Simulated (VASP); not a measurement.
# NbB2 with PBEsol: from relaxation to properties, part 4 of 5

Aim: relax NbB2 with PBEsol, compute its properties on that cell and hold them against experiment. The start is a cell from a database of measured crystal structures.

VASP 6.6.1; PBEsol; plane waves and PAW (Nb_sv, B).

Still holding for the runs below: This run has no spin polarisation. Its electron count is odd, so without a moment it is a metal by construction.

So far. Step 4 (Bands along the symmetry lines (PBEsol)): There is no gap at this level. Step 5 (Total and projected DOS (PBEsol)): The finer mesh and the other smearing move the Fermi level by +0.04 eV from the 8×8×7 run, a small shift, which tests the Fermi level alone. Of the states within 0.3 eV of the Fermi level, the largest shares in the PAW spheres are Nb d 58 % and B p 14 %. The rest lies in smaller channels or between the spheres. The relaxed cell has a = 3.087, c = 3.306 Å (conventional setting).

### 6. Zone-centre phonons (PBEsol)

Zone-centre modes test whether the atoms sit at a minimum within this cell. IBRION = 8 takes the force constants from linear response, which needs tightly converged orbitals.

The input, INCAR:

```
SYSTEM = NbB2
PREC = Accurate
ENCUT = 420
EDIFF = 1E-08
NELM = 100
ISMEAR = 1
SIGMA = 0.2
LREAL = .FALSE.
ALGO = Normal
GGA = PS
NBANDS = 15
LASPH = .TRUE.
LORBIT = 11
LWAVE = .FALSE.
LCHARG = .FALSE.
KPAR = 2
IBRION = 8
ISIF = 2
```

The input, POSCAR:

```
NbB2
1.0
    3.0869409239      0.0000000000      0.0000000000
   -1.5434704619      2.6733692601      0.0000000000
    0.0000000000      0.0000000000      3.3056034464
Nb B
1 2
Direct
    0.0000000000      0.0000000000      0.0000000000
    0.3333333333      0.6666666667      0.5000000000
    0.6666666667      0.3333333333      0.5000000000
```

The input, KPOINTS:

```
Automatic mesh
0
Gamma
14 14 12
0 0 0
```

Potentials, in the order of the species: Nb_sv and B (PBE family, release 64).

The run is started by

```
$ mpirun -np 2 vasp_std
```

Output:

```text
[... set-up lines as in an earlier step ...]
 entering main loop
       N       E                     dE             d eps       ncg     rms          rms(c)
DAV:   1     0.116267866383E+03    0.11627E+03   -0.88958E+03  5056   0.106E+03
DAV:   2    -0.256997903531E+02   -0.14197E+03   -0.13793E+03  6405   0.372E+02
DAV:   3    -0.304905386274E+02   -0.47907E+01   -0.46981E+01  7839   0.585E+01
DAV:   4    -0.306618813040E+02   -0.17134E+00   -0.17121E+00  6658   0.106E+01
DAV:   5    -0.306671355289E+02   -0.52542E-02   -0.52528E-02  8080   0.154E+00    0.123E+01
DAV:   6    -0.273838777226E+02    0.32833E+01   -0.12844E+01  8011   0.271E+01    0.311E+00
DAV:   7    -0.274049500919E+02   -0.21072E-01   -0.48684E-01  6207   0.577E+00    0.204E+00
DAV:   8    -0.274028527495E+02    0.20973E-02   -0.58133E-02  8848   0.210E+00    0.340E-01
DAV:   9    -0.274023823305E+02    0.47042E-03   -0.60773E-03  7697   0.676E-01    0.122E-01
DAV:  10    -0.274022756745E+02    0.10666E-03   -0.54710E-04  6633   0.231E-01    0.325E-02
DAV:  11    -0.274022747565E+02    0.91808E-06   -0.34046E-05  7448   0.573E-02    0.126E-02
DAV:  12    -0.274022735763E+02    0.11802E-05   -0.32214E-06  8204   0.128E-02    0.185E-03
DAV:  13    -0.274022735417E+02    0.34600E-07   -0.17769E-07  6316   0.441E-03    0.924E-04
DAV:  14    -0.274022735334E+02    0.82325E-08   -0.98204E-09  4854   0.101E-03
   1 F= -.27402274E+02 E0= -.27402410E+02  d E =0.410233E-03
 Linear response reoptimize wavefunctions to high precision
DAV:   1    -0.274022735210E+02    0.12438E-07   -0.55717E-09  7283   0.622E-04
DAV:   2    -0.274022735210E+02   -0.17735E-10   -0.18505E-10  3346   0.123E-04
 Linear response DOF=           4
 Linear response progress:
  Degree of freedom:   1/  4
       N       E                     dE             d eps       ncg     rms          rms(c)
RMM:   1    -0.553479536122E+00   -0.55348E+00    0.58617E+00 13130   0.267E+01
RMM:   2    -0.453119461638E+00    0.10036E+00   -0.46700E-01 18144   0.529E+00    0.173E-01
RMM:   3    -0.451806336267E+00    0.13131E-02   -0.34584E-02 22582   0.142E+00    0.869E-02
RMM:   4    -0.452040417792E+00   -0.23408E-03   -0.10607E-02 29869   0.533E-01    0.365E-02
RMM:   5    -0.452264428346E+00   -0.22401E-03   -0.10540E-03 28799   0.185E-01    0.234E-02
RMM:   6    -0.452173419287E+00    0.91009E-04   -0.42369E-04 28013   0.105E-01    0.566E-03
RMM:   7    -0.452162647451E+00    0.10772E-04   -0.17132E-04 30854   0.504E-02    0.422E-03
RMM:   8    -0.452096447359E+00    0.66200E-04   -0.64060E-05 30237   0.298E-02    0.576E-03
RMM:   9    -0.452057762328E+00    0.38685E-04    0.65851E-05 29753   0.198E-02    0.424E-03
RMM:  10    -0.452070814988E+00   -0.13053E-04   -0.25864E-05 31723   0.132E-02    0.344E-03
RMM:  11    -0.452067892827E+00    0.29222E-05   -0.23913E-05 30272   0.961E-03    0.260E-03
RMM:  12    -0.452074870203E+00   -0.69774E-05   -0.20060E-05 29608   0.745E-03    0.196E-03
RMM:  13    -0.452081851199E+00   -0.69810E-05   -0.15944E-05 30197   0.569E-03    0.155E-03
RMM:  14    -0.452088513101E+00   -0.66619E-05   -0.11000E-05 30312   0.448E-03    0.123E-03
RMM:  15    -0.452096885934E+00   -0.83728E-05   -0.11027E-05 27677   0.388E-03    0.346E-04
RMM:  16    -0.452095587632E+00    0.12983E-05   -0.97576E-06 27656   0.311E-03    0.160E-04
RMM:  17    -0.452096768572E+00   -0.11809E-05   -0.70368E-06 28954   0.256E-03    0.523E-05
RMM:  18    -0.452097154166E+00   -0.38559E-06   -0.62608E-06 29495   0.210E-03    0.512E-05
RMM:  19    -0.452097491782E+00   -0.33762E-06   -0.40872E-06 31388   0.176E-03    0.693E-05
RMM:  20    -0.452096861671E+00    0.63011E-06   -0.41284E-06 27182   0.154E-03    0.124E-04
RMM:  21    -0.452097038637E+00   -0.17697E-06   -0.16032E-06 27085   0.132E-03    0.138E-04
RMM:  22    -0.452097257253E+00   -0.21862E-06   -0.23020E-06 30736   0.113E-03    0.156E-04
RMM:  23    -0.452097000055E+00    0.25720E-06   -0.13665E-06 27659   0.101E-03    0.186E-04
RMM:  24    -0.452097193651E+00   -0.19360E-06   -0.16396E-06 27211   0.880E-04    0.197E-04
RMM:  25    -0.452097380736E+00   -0.18709E-06   -0.95866E-07 26934   0.781E-04    0.205E-04
RMM:  26    -0.452097551052E+00   -0.17032E-06   -0.17556E-06 29561   0.687E-04    0.215E-04
 first order change of Fermi-energy  -0.85119E-03
 force on displaced ion       1 direction 1 : -12.260  -0.000   0.000
 Linear response progress:
  Degree of freedom:   2/  4
       N       E                     dE             d eps       ncg     rms          rms(c)
RMM:   1    -0.610008249861E+00   -0.61001E+00    0.54327E+00  5605   0.263E+01
RMM:   2    -0.515239330102E+00    0.94769E-01   -0.46850E-01  7619   0.517E+00    0.180E-01
RMM:   3    -0.513932397723E+00    0.13069E-02   -0.32275E-02  8955   0.133E+00    0.919E-02
RMM:   4    -0.514860696361E+00   -0.92830E-03   -0.12205E-02 11362   0.491E-01    0.441E-02
RMM:   5    -0.514976618613E+00   -0.11592E-03   -0.98924E-04 11899   0.159E-01    0.297E-02
RMM:   6    -0.514725624044E+00    0.25099E-03   -0.39030E-04 11094   0.950E-02    0.804E-03
RMM:   7    -0.514733501128E+00   -0.78771E-05   -0.14625E-04 12179   0.415E-02    0.304E-03
RMM:   8    -0.514683832216E+00    0.49669E-04   -0.65321E-05 12080   0.239E-02    0.255E-03
RMM:   9    -0.514677845474E+00    0.59867E-05   -0.34305E-05 12365   0.149E-02    0.119E-03
RMM:  10    -0.514683959790E+00   -0.61143E-05   -0.19644E-05 12539   0.956E-03    0.393E-04
RMM:  11    -0.514681372248E+00    0.25875E-05   -0.11149E-05 12244   0.634E-03    0.666E-04
RMM:  12    -0.514685673184E+00   -0.43009E-05   -0.71963E-06 11323   0.488E-03    0.271E-04
RMM:  13    -0.514688770080E+00   -0.30969E-05   -0.55432E-06 12436   0.349E-03    0.214E-04
RMM:  14    -0.514690589817E+00   -0.18197E-05   -0.46373E-06 11850   0.258E-03    0.195E-04
RMM:  15    -0.514691436644E+00   -0.84683E-06   -0.35947E-06 12560   0.199E-03    0.198E-04
RMM:  16    -0.514693168363E+00   -0.17317E-05   -0.27287E-06 11079   0.163E-03    0.167E-04
RMM:  17    -0.514695176092E+00   -0.20077E-05   -0.23441E-06 11257   0.135E-03    0.120E-04
RMM:  18    -0.514696253970E+00   -0.10779E-05   -0.17314E-06 11848   0.106E-03    0.964E-05
RMM:  19    -0.514697035247E+00   -0.78128E-06   -0.18264E-06 11506   0.863E-04    0.751E-05
RMM:  20    -0.514698852822E+00   -0.18176E-05   -0.12496E-06 11766   0.797E-04    0.213E-05
RMM:  21    -0.514699343059E+00   -0.49024E-06   -0.11941E-06 11981   0.598E-04    0.102E-05
RMM:  22    -0.514699109616E+00    0.23344E-06   -0.94811E-07 11664   0.477E-04    0.169E-05
RMM:  23    -0.514699252514E+00   -0.14290E-06   -0.90815E-07 11835   0.396E-04    0.164E-05
RMM:  24    -0.514699418011E+00   -0.16550E-06   -0.83116E-07 12107   0.336E-04    0.140E-05
RMM:  25    -0.514699516137E+00   -0.98126E-07   -0.71608E-07 12224   0.285E-04    0.131E-05
RMM:  26    -0.514699756563E+00   -0.24043E-06   -0.67147E-07 11514   0.254E-04    0.709E-06
RMM:  27    -0.514699880937E+00   -0.12437E-06   -0.58659E-07 11985   0.215E-04    0.494E-06
RMM:  28    -0.514699948763E+00   -0.67827E-07   -0.48066E-07 12482   0.182E-04    0.435E-06
RMM:  29    -0.514700011586E+00   -0.62822E-07   -0.51255E-07 12016   0.158E-04    0.364E-06
RMM:  30    -0.514700064455E+00   -0.52870E-07   -0.42471E-07 12201   0.138E-04    0.323E-06
[...]
RMM:  34    -0.514700224212E+00   -0.52801E-08   -0.32528E-07 10571   0.837E-05    0.852E-07
RMM:  35    -0.514700240129E+00   -0.15916E-07   -0.29214E-07 11074   0.752E-05    0.715E-07
RMM:  36    -0.514700250528E+00   -0.10399E-07   -0.27699E-07 10408   0.677E-05    0.977E-07
RMM:  37    -0.514700240209E+00    0.10319E-07   -0.23208E-07  8660   0.610E-05    0.199E-06
RMM:  38    -0.514700241382E+00   -0.11732E-08   -0.23520E-07  7713   0.554E-05    0.255E-06
RMM:  39    -0.514700241264E+00    0.11805E-09   -0.23239E-07  7290   0.505E-05    0.301E-06
RMM:  40    -0.514700241557E+00   -0.29265E-09   -0.19934E-07  7047   0.462E-05    0.342E-06
RMM:  41    -0.514700244868E+00   -0.33114E-08   -0.20026E-07  6902   0.427E-05    0.364E-06
RMM:  42    -0.514700243138E+00    0.17303E-08   -0.17228E-07  6536   0.396E-05    0.396E-06
RMM:  43    -0.514700243169E+00   -0.31355E-10   -0.16358E-07  6347   0.369E-05    0.427E-06
RMM:  44    -0.514700244968E+00   -0.17987E-08   -0.14985E-07  6250   0.345E-05    0.447E-06
RMM:  45    -0.514700254878E+00   -0.99095E-08   -0.14440E-07  8419   0.326E-05    0.422E-06
 first order change of Fermi-energy   0.75216E-03
 force on displaced ion       1 direction 3 :  -0.000   0.000 -15.362
 Linear response progress:
  Degree of freedom:   3/  4
       N       E                     dE             d eps       ncg     rms          rms(c)
RMM:   1    -0.493454498078E-01   -0.49345E-01   -0.28495E-02 51628   0.116E+00
RMM:   2    -0.438074863194E-01    0.55380E-02   -0.28535E-03 39601   0.338E-01    0.153E-01
RMM:   3    -0.437384800684E-01    0.69006E-04   -0.95861E-04 40748   0.162E-01    0.755E-02
RMM:   4    -0.442880320012E-01   -0.54955E-03   -0.59949E-04 38679   0.128E-01    0.843E-03
RMM:   5    -0.442786699568E-01    0.93620E-05   -0.94394E-05 47397   0.447E-02    0.332E-03
RMM:   6    -0.442835283772E-01   -0.48584E-05   -0.17758E-05 50319   0.147E-02    0.194E-03
RMM:   7    -0.442849179735E-01   -0.13896E-05   -0.35695E-06 49609   0.616E-03    0.404E-04
RMM:   8    -0.442834262185E-01    0.14918E-05   -0.82705E-07 51981   0.263E-03    0.141E-04
RMM:   9    -0.442844681067E-01   -0.10419E-05   -0.24628E-07 52828   0.111E-03    0.743E-05
RMM:  10    -0.442839134790E-01    0.55463E-06   -0.11546E-07 52250   0.495E-04    0.320E-05
RMM:  11    -0.442841342056E-01   -0.22073E-06   -0.51675E-08 52963   0.228E-04    0.126E-05
RMM:  12    -0.442841061684E-01    0.28037E-07   -0.14134E-08 53832   0.107E-04    0.641E-06
RMM:  13    -0.442841069634E-01   -0.79503E-09   -0.21573E-08 52643   0.525E-05    0.307E-06
 first order change of Fermi-energy   0.39998E-04
 force on displaced ion       2 direction 1 : -16.523   0.001   0.000
 Linear response progress:
  Degree of freedom:   4/  4
       N       E                     dE             d eps       ncg     rms          rms(c)
RMM:   1    -0.482743197744E-01   -0.48274E-01   -0.97553E-03 18099   0.125E+00
RMM:   2    -0.444310174107E-01    0.38433E-02   -0.24952E-03 13463   0.348E-01    0.117E-01
RMM:   3    -0.443863264891E-01    0.44691E-04   -0.10459E-03 14615   0.173E-01    0.554E-02
RMM:   4    -0.447667312411E-01   -0.38040E-03   -0.45551E-04 14903   0.109E-01    0.117E-02
RMM:   5    -0.448152426900E-01   -0.48511E-04   -0.77339E-05 16707   0.459E-02    0.340E-03
RMM:   6    -0.448368393326E-01   -0.21597E-04   -0.14609E-05 16865   0.173E-02    0.131E-03
RMM:   7    -0.448251875706E-01    0.11652E-04   -0.31204E-06 17233   0.742E-03    0.366E-04
RMM:   8    -0.448285078017E-01   -0.33202E-05   -0.86190E-07 17199   0.351E-03    0.250E-04
RMM:   9    -0.448271491508E-01    0.13587E-05   -0.23592E-07 17729   0.164E-03    0.435E-05
RMM:  10    -0.448271405356E-01    0.86152E-08   -0.44822E-08 18451   0.716E-04    0.366E-05
 first order change of Fermi-energy  -0.36763E-04
 force on displaced ion       2 direction 3 :   0.000  -0.000  -9.899
 Linear response finished
```

Wall time 20 min (2 MPI ranks of AMD EPYC 7R43, shared host); peak memory 0.99 GiB; 41 min of CPU time.

OUTCAR, selected parts (step 6):

```text
   k-points           NKPTS =    168   k-points in BZ     NKDIM =    168   number of bands    NBANDS=     15

   NELECT =      19.0000    total number of electrons

  Total        0.1450501      0.1450501     -0.3149646      0.0000000      0.0000000      0.0000000
  in kB        8.5190412      8.5190412    -18.4984055      0.0000000      0.0000000      0.0000000
  external PRESSURE =      -0.4867744 kB  Pullay stress =       0.0000000 kB

 POSITION                                       TOTAL-FORCE (eV/Angst)
 -----------------------------------------------------------------------------------
      0.00000      0.00000      0.00000        -0.000000      0.000000      0.000000
     -0.00000      1.78225      1.65280         0.000000     -0.000000      0.000000
      1.54347      0.89112      1.65280        -0.000000      0.000000      0.000000
 -----------------------------------------------------------------------------------
    total drift:                               -0.000000      0.000000      0.000000

 Eigenvectors and eigenvalues of the dynamical matrix
 ----------------------------------------------------

   1 f  =   24.683340 THz   155.090002 2PiTHz  823.347613 cm-1   102.082048 meV
             X         Y         Z           dx          dy          dz
      0.000000  0.000000  0.000000    -0.000000   -0.000000   -0.000000
     -0.000000  1.782246  1.652802    -0.392430   -0.588216   -0.000000
      1.543470  0.891123  1.652802     0.392430    0.588216    0.000000

   2 f  =   24.683340 THz   155.090002 2PiTHz  823.347613 cm-1   102.082048 meV
             X         Y         Z           dx          dy          dz
      0.000000  0.000000  0.000000    -0.000000   -0.000000    0.000000
     -0.000000  1.782246  1.652802    -0.588216    0.392430    0.000000
      1.543470  0.891123  1.652802     0.588216   -0.392430   -0.000000

   3 f  =   16.552214 THz   104.000626 2PiTHz  552.122418 cm-1    68.454425 meV
             X         Y         Z           dx          dy          dz
      0.000000  0.000000  0.000000     0.000000   -0.000000    0.000000
     -0.000000  1.782246  1.652802    -0.000000    0.000000   -0.707107
      1.543470  0.891123  1.652802    -0.000000    0.000000    0.707107

   4 f  =   14.629217 THz    91.918081 2PiTHz  487.978150 cm-1    60.501552 meV
             X         Y         Z           dx          dy          dz
      0.000000  0.000000  0.000000     0.000000   -0.000000    0.434532
     -0.000000  1.782246  1.652802    -0.000000    0.000000   -0.636860
      1.543470  0.891123  1.652802    -0.000000    0.000000   -0.636860

   5 f  =   13.039263 THz    81.928108 2PiTHz  434.943010 cm-1    53.926036 meV
             X         Y         Z           dx          dy          dz
      0.000000  0.000000  0.000000    -0.241707   -0.362307   -0.000000
     -0.000000  1.782246  1.652802     0.353248    0.529501   -0.000000
      1.543470  0.891123  1.652802     0.353248    0.529501   -0.000000

   6 f  =   13.039263 THz    81.928108 2PiTHz  434.943010 cm-1    53.926036 meV
             X         Y         Z           dx          dy          dz
      0.000000  0.000000  0.000000     0.362307   -0.241707   -0.000000
     -0.000000  1.782246  1.652802    -0.529501    0.353248    0.000000
      1.543470  0.891123  1.652802    -0.529501    0.353248    0.000000

   7 f/i=    0.000600 THz     0.003771 2PiTHz    0.020021 cm-1     0.002482 meV
             X         Y         Z           dx          dy          dz
      0.000000  0.000000  0.000000     0.000000    0.000000   -0.900657
     -0.000000  1.782246  1.652802     0.000000    0.000000   -0.307260
      1.543470  0.891123  1.652802     0.000000    0.000000   -0.307260

   8 f/i=    0.015029 THz     0.094431 2PiTHz    0.501320 cm-1     0.062156 meV
             X         Y         Z           dx          dy          dz
      0.000000  0.000000  0.000000    -0.300907    0.848390    0.000000
     -0.000000  1.782246  1.652802    -0.102947    0.290252    0.000000
      1.543470  0.891123  1.652802    -0.102947    0.290252    0.000000

   9 f/i=    0.015029 THz     0.094431 2PiTHz    0.501320 cm-1     0.062156 meV
             X         Y         Z           dx          dy          dz
      0.000000  0.000000  0.000000    -0.848390   -0.300907   -0.000000
     -0.000000  1.782246  1.652802    -0.290252   -0.102947   -0.000000
      1.543470  0.891123  1.652802    -0.290252   -0.102947   -0.000000

 ELASTIC MODULI CONTR FROM IONIC RELAXATION (kBar)
 Direction    XX          YY          ZZ          XY          YZ          ZX
 --------------------------------------------------------------------------------
 XX          -0.3017      0.3017     -0.0000     -0.0000      0.0000      0.0000
 YY           0.3017     -0.3017     -0.0000     -0.0000      0.0000     -0.0000
 ZZ          -0.0000     -0.0000     -0.0000     -0.0000      0.0000     -0.0000
 XY          -0.0000     -0.0000     -0.0000     -0.3017      0.0000     -0.0000
 YZ           0.0000      0.0000      0.0000      0.0000      0.0000      0.0000
 ZX           0.0000     -0.0000     -0.0000     -0.0000      0.0000     -0.0000
 --------------------------------------------------------------------------------

[... 6 parts as in an earlier step ...]

[... 4 further parts left out ...]
```

Energies printed during the response cycles are not total energies of the cell.

Numbers from this step:

* bands: 15
* irreducible k-points: 168
* pressure of the cell: -0.04868 GPa
* largest force of the cell: 0 eV/Å
* Fermi energy: 12.63 eV

Modes at Γ, with each element's share of the kinetic energy:

```csv
mode,frequency (cm⁻¹),symmetry,Nb %,B %
1,-0.5,acoustic,81,19
2,-0.5,acoustic,81,19
3,0.0,acoustic,81,19
4,434.9,E1u,19,81
5,434.9,E1u,19,81
6,488.0,A2u,19,81
7,552.1,Bg,0,100
8,823.3,E2g,0,100
9,823.3,E2g,0,100
```

Displacements in mode 5 (434.9 cm⁻¹), the largest set to 1:
```
Nb1 -0.16 -0.23  0.00
B2   0.67  1.00  0.00
B3   0.67  1.00  0.00
```

Displacements in mode 9 (823.3 cm⁻¹), the largest set to 1:
```
Nb1  0.00  0.00  0.00
B2  -0.67 -1.00  0.00
B3   0.67  1.00  0.00
```

The three acoustic modes lie within 0.5 cm⁻¹ of zero, and all others are real. By the characters of their eigenvectors the optical modes sort into (cm⁻¹) Raman active: E2g 823; infrared active: E1u 435, A2u 488; silent: Bg 552. B labels carry no number here, since it depends on the setting of the axes. With a centre of inversion no mode is active in both.

[end of part 4 of 5]

[Lines on the potential files, build, host, timing and source positions are cut from VASP's logs without a mark.]

[Logs are printed without paths, hosts, clocks, repeated set-up lines and the standing remarks that a program may print on its own settings, such as how far it seeks lower states.]

[Hosts, paths, dates, database ids (printed as entryN), source tags and the programs' standing remarks are cut or masked in the printed files.]

[A measured line is paired with the nearest computed mode of its activity, which favours agreement.]

[In band tables of VASP the shares of atoms and orbitals are scaled to a sum of 1 inside the atoms' spheres.]
